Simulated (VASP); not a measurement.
# Ta4Au3 in VASP: notebook, part 2 of 2

VASP 6.6.1. The steps go on from the part before.

### Step 3. Relaxation of the atoms, PBE

File INCAR:

```
PREC = Accurate
ENCUT = 600
EDIFF = 1E-7
ISMEAR = -1
SIGMA = 0.05
LREAL = False
LASPH = True
NELM = 60
ALGO = Normal
ISIF = 2
LWAVE = False
LCHARG = False
LDIPOL = True
IDIPOL = 3
DIPOL = 0.5 0.5 0.500
GGA = PE
IBRION = 2
NSW = 40
EDIFFG = -0.01
```

File KPOINTS:

```
regular mesh
0
Gamma
  7 7 1
```

File POSCAR:

```
Ta4Au3
1.0
    2.9136429400      0.0000000000      0.0000000000
    0.0000000000      2.9136429400      0.0000000000
    0.0000000000      0.0000000000     27.2959694400
Ta Au
4 3
Selective dynamics
Direct
    0.5000000000      0.5000000000      0.2747658410  F F F
    0.5000000000      0.5000000000      0.4249219470  F F F
    0.5000000000      0.5000000000      0.5750780530  T T T
    0.5000000000      0.5000000000      0.7252341590  T T T
    0.0000000000      0.0000000000      0.3498438940  F F F
    0.0000000000      0.0000000000      0.5000000000  T T T
    0.0000000000      0.0000000000      0.6501561060  T T T
```

Potentials or basis: VASP PAW PBE potentials, release 64 (Ta_pv, Au).

The run is started by

```
cat potpaw_PBE.64/Ta_pv/POTCAR potpaw_PBE.64/Au/POTCAR > POTCAR
mpirun -np 1 vasp_std > vasp.out
```

OUTCAR:

```text
PREC = Accurate
   ENCUT = 600
   EDIFF = 1E-7
   ISMEAR = -1
   LREAL = False
   LASPH = True
   NELM = 60
   ISIF = 2
   GGA = PE
   IBRION = 2
   NSW = 40
   EDIFFG = -0.01

 ion  position               nearest neighbor table
   1  0.500  0.500  0.275-   5 2.91   5 2.91   5 2.91   5 2.91
   2  0.500  0.500  0.425-   5 2.91   6 2.91   5 2.91   6 2.91   5 2.91   6 2.91   5 2.91   6 2.91

   3  0.500  0.500  0.575-   6 2.91   7 2.91   6 2.91   7 2.91   6 2.91   7 2.91   6 2.91   7 2.91

   4  0.500  0.500  0.725-   7 2.91   7 2.91   7 2.91   7 2.91
   5  0.000  0.000  0.350-   2 2.91   2 2.91   2 2.91   2 2.91   1 2.91   1 2.91   1 2.91   1 2.91

   6  0.000  0.000  0.500-   2 2.91   3 2.91   2 2.91   3 2.91   2 2.91   3 2.91   2 2.91   3 2.91

   7  0.000  0.000  0.650-   3 2.91   3 2.91   3 2.91   3 2.91   4 2.91   4 2.91   4 2.91   4 2.91

  LATTYP: Found a simple tetragonal cell.
 ALAT       =     2.9136429400
 C/A-ratio  =     9.3683303006

  Lattice vectors:

 A1 = (   2.9136429400,   0.0000000000,   0.0000000000)
 A2 = (   0.0000000000,   2.9136429400,   0.0000000000)
 A3 = (   0.0000000000,   0.0000000000,  27.2959694400)

Analysis of symmetry for initial positions (statically):
=====================================================================
 Subroutine PRICEL returns:
 Original cell was already a primitive cell.

 Routine SETGRP: Setting up the symmetry group for a
 simple tetragonal supercell.

 Subroutine GETGRP returns: Found 16 space group operations
 (whereof 16 operations were pure point group operations)
 out of a pool of 16 trial point group operations.

The static configuration has the point symmetry D_4h.

Analysis of symmetry for dynamics (positions and initial velocities):
=====================================================================
 Subroutine PRICEL returns:
 Original cell was already a primitive cell.

 Routine SETGRP: Setting up the symmetry group for a
 simple tetragonal supercell.

 Subroutine GETGRP returns: Found 16 space group operations
 (whereof 16 operations were pure point group operations)
 out of a pool of 16 trial point group operations.

The dynamic configuration has the point symmetry D_4h.

Analysis of constrained symmetry for selective dynamics:
=====================================================================
 Subroutine PRICEL returns:
 Original cell was already a primitive cell.

 Routine SETGRP: Setting up the symmetry group for a
 simple tetragonal supercell.

 Subroutine GETGRP returns: Found  8 space group operations
 (whereof  8 operations were pure point group operations)
 out of a pool of 16 trial point group operations.

The constrained configuration has the point symmetry C_4v.

 Subroutine INISYM returns: Found  8 space group operations
 (whereof  8 operations are pure point group operations),
 and found     1 'primitive' translations

----------------------------------------------------------------------------------------

                                     Primitive cell
[... 76 lines left out ...]
 SYSTEM =  unknown system
   PREC   = accura    normal or accurate (medium, high low for compatibility)
   ISTART =      0    job   : 0-new  1-cont  2-samecut
   ICHARG =      2    charge: 1-file 2-atom 10-const
   ISPIN  =      1    spin polarized calculation?
   LNONCOLLINEAR =      F non collinear calculations
   LSORBIT =      F    spin-orbit coupling
   LASPH  =      T    aspherical Exc in radial PAW
   ENCUT  =  600.0 eV  44.10 Ry    6.64 a.u.   5.82  5.82 54.52*2*pi/ulx,y,z
   NELM   =     60;   NELMIN=  2; NELMDL= -5     # of ELM steps
   EDIFF  = 0.1E-06   stopping-criterion for ELM
   LREAL  =      F    real-space projection
   EDIFFG = -.1E-01   stopping-criterion for IOM
   NSW    =     40    number of steps for IOM
   IBRION =      2    ionic relax: 0-MD 1-quasi-New 2-CG
   NFREE  =      1    steps in history (QN), initial steepest desc. (CG)
   ISIF   =      2    stress and relaxation
   ISYM   =      2    0-nonsym 1-usesym 2-fastsym
   POTIM  = 0.5000    time-step for ionic-motion
   TEBEG  =    0.0;   TEEND  =   0.0 temperature during run
   PSTRESS=    0.0 pullay stress
   NELECT =      77.0000    total number of electrons
   NUPDOWN=      -1.0000    fix difference up-down
   EMIN   =  10.00;   EMAX   =-10.00  energy-range for DOS
   EFERMI =   0.00;   METHOD = LEGACY
   ISMEAR =    -1;   SIGMA  =   0.05  broadening in eV -4-tet -1-fermi 0-gaus
   EFERMI_NEDOS =   21; number of points for ismear=-14 and -15
   IALGO  =     38    algorithm
   IMIX   =      4    mixing-type and parameters
     AMIX     =   0.40;   BMIX     =  1.00
     AMIX_MAG =   1.60;   BMIX_MAG =  1.00
  volume/ion in A,a.u.               =      33.10       223.39
  Fermi-wavevector in a.u.,A,eV,Ry     =   1.133917  2.142793 17.493939  1.285768
  Thomas-Fermi vector in A             =   2.270621
   LORBIT       =      0    0 simple, 1 ext, 2 COOP (PROOUT), +10 PAW based schemes
   GGA     = PE    functional components
   LHFCALC =     F    Hartree Fock is set to
   AEXX    =    0.0000 exact exchange contribution
   IVDW    =     0    specifies the selected vdW correction
   LEPSILON=     F    determine dielectric tensor
   LRPA    =     F    only Hartree local field effects (RPA)
 conjugate gradient relaxation of ions
 non-spin polarized calculation
  energy-cutoff  :      600.00
  volume of cell :      231.72
 maximum number of plane-waves:      7782
 NGX is ok and might be reduce to    24
   NGX = 11   NGY = 11   NGZ =109

--------------------------------------- Ionic step        1  -------------------------------------------

 number of electron      77.0000006 magnetization

 Free energy of the ion-electron system (eV)
  ---------------------------------------------------
  ext. energy  EPLUGINS =         0.00000000
  ---------------------------------------------------
  free energy    TOTEN  =       -53.75034593 eV

  energy without entropy =      -53.68128676  energy(sigma->0) =      -53.71581635

------------------------ aborting loop because EDIFF is reached ----------------------------------------

  FORCE on cell =-STRESS in cart. coord.  units (eV):
  Direction    XX          YY          ZZ          XY          YZ          ZX
  --------------------------------------------------------------------------------------
  -------------------------------------------------------------------------------------
  Total       -3.8414355     -3.8414355      1.1242846      0.0000000     -0.0000000      0.0000000
  in kB      -26.5602979    -26.5602979      7.7734832      0.0000000     -0.0000000      0.0000000
  external PRESSURE =     -15.1157042 kB  Pullay stress =       0.0000000 kB
[... 309 lines left out ...]
  FREE ENERGIE OF THE ION-ELECTRON SYSTEM (eV)
  ---------------------------------------------------
  free  energy   TOTEN  =       -53.7534779780 eV

  energy  without entropy=      -53.6833724701  energy(sigma->0) =      -53.71842522

 dipolmoment           0.000000      0.000000     -0.001643 electrons x Angstroem

--------------------------------------- Ionic step        9  -------------------------------------------

 number of electron      77.0000008 magnetization

 dipolmoment           0.000000      0.000000      0.000090 electrons x Angstroem

 Free energy of the ion-electron system (eV)
  ---------------------------------------------------
  ext. energy  EPLUGINS =         0.00000000
  ---------------------------------------------------
  free energy    TOTEN  =       -53.75409140 eV

  energy without entropy =      -53.68383036  energy(sigma->0) =      -53.71896088

 E-fermi :   1.9402     XC(G=0):  -7.5717

 val. band max:        1.9233560103   @ k =   0.1429   0.0000   0.0000
 cond. band min:       1.9547037028   @ k =   0.1429   0.0000   0.0000
 fundamental gap:      0.0313476925
 Fermi energy:         1.9402109151

 k-point     1 :       0.0000    0.0000    0.0000
  band No.  band energies     occupation
      1     -32.9457      2.00000
      2     -32.9449      2.00000
      3     -32.8693      2.00000
      4     -32.8547      2.00000
      5     -32.2130      2.00000
      6     -32.2130      2.00000
[... 479 lines left out ...]
     45       4.9800      0.00000
     46       5.7819      0.00000

------------------------ aborting loop because EDIFF is reached ----------------------------------------

 vacuum level on the upper side and lower side of the slab       (xc-potential included)        -0.126        -0.124

  FORCE on cell =-STRESS in cart. coord.  units (eV):
  Direction    XX          YY          ZZ          XY          YZ          ZX
  --------------------------------------------------------------------------------------
  -------------------------------------------------------------------------------------
  Total       -4.3317272     -4.3317272      0.2335202      0.0000000      0.0000000      0.0000000
  in kB      -29.9502533    -29.9502533      1.6145959      0.0000000      0.0000000      0.0000000
  external PRESSURE =     -19.4286369 kB  Pullay stress =       0.0000000 kB
[... 22 lines left out ...]
  FREE ENERGIE OF THE ION-ELECTRON SYSTEM (eV)
  ---------------------------------------------------
  free  energy   TOTEN  =       -53.7540914005 eV

  energy  without entropy=      -53.6838303628  energy(sigma->0) =      -53.71896088

 reached required accuracy - stopping structural energy minimisation

 vacuum level on the upper side and lower side of the slab         6.645         6.647
```

Wall time 16 min (1 thread of Intel Xeon 6975P-C (Granite Rapids), shared host); peak memory 0.43 GiB.

What came out:

| Property | Result |
| --- | --- |
| Free energy | -53.7541 eV |
| Energy gained by relaxing | 0.5 meV/atom |
| Ionic steps | 9 |
| Band gap on the k mesh | none (metal or under the smearing width) |

The path:
| step | energy change (eV) | largest force (eV/Å) | pressure (GPa) |
| --- | --- | --- | --- |
| 1 | 0.0000 | 0.1037 | -1.51 |
| 2 | -0.0005 | 0.1034 | -1.52 |
| 3 | -0.0009 | 0.1029 | -1.54 |
| 4 | -0.0013 | 0.1028 | -1.57 |
| 5 | -0.0021 | 0.1025 | -1.64 |
| 6 | -0.0030 | 0.1018 | -1.78 |
| 7 | -0.0023 | 0.1219 | -2.06 |
| 8 | -0.0031 | 0.1015 | -1.87 |
| 9 | -0.0037 | 0.1066 | -1.94 |

Final structure:
```
Ta Au
1.0
     2.91364    0.00000    0.00000
     0.00000    2.91364    0.00000
     0.00000    0.00000   27.29597
Ta Au
4 3
Direct
  0.50000 0.50000 0.27477
  0.50000 0.50000 0.42492
  0.50000 0.50000 0.57643
  0.50000 0.50000 0.72730
  0.00000 0.00000 0.34984
  0.00000 0.00000 0.50072
  0.00000 0.00000 0.65225
```
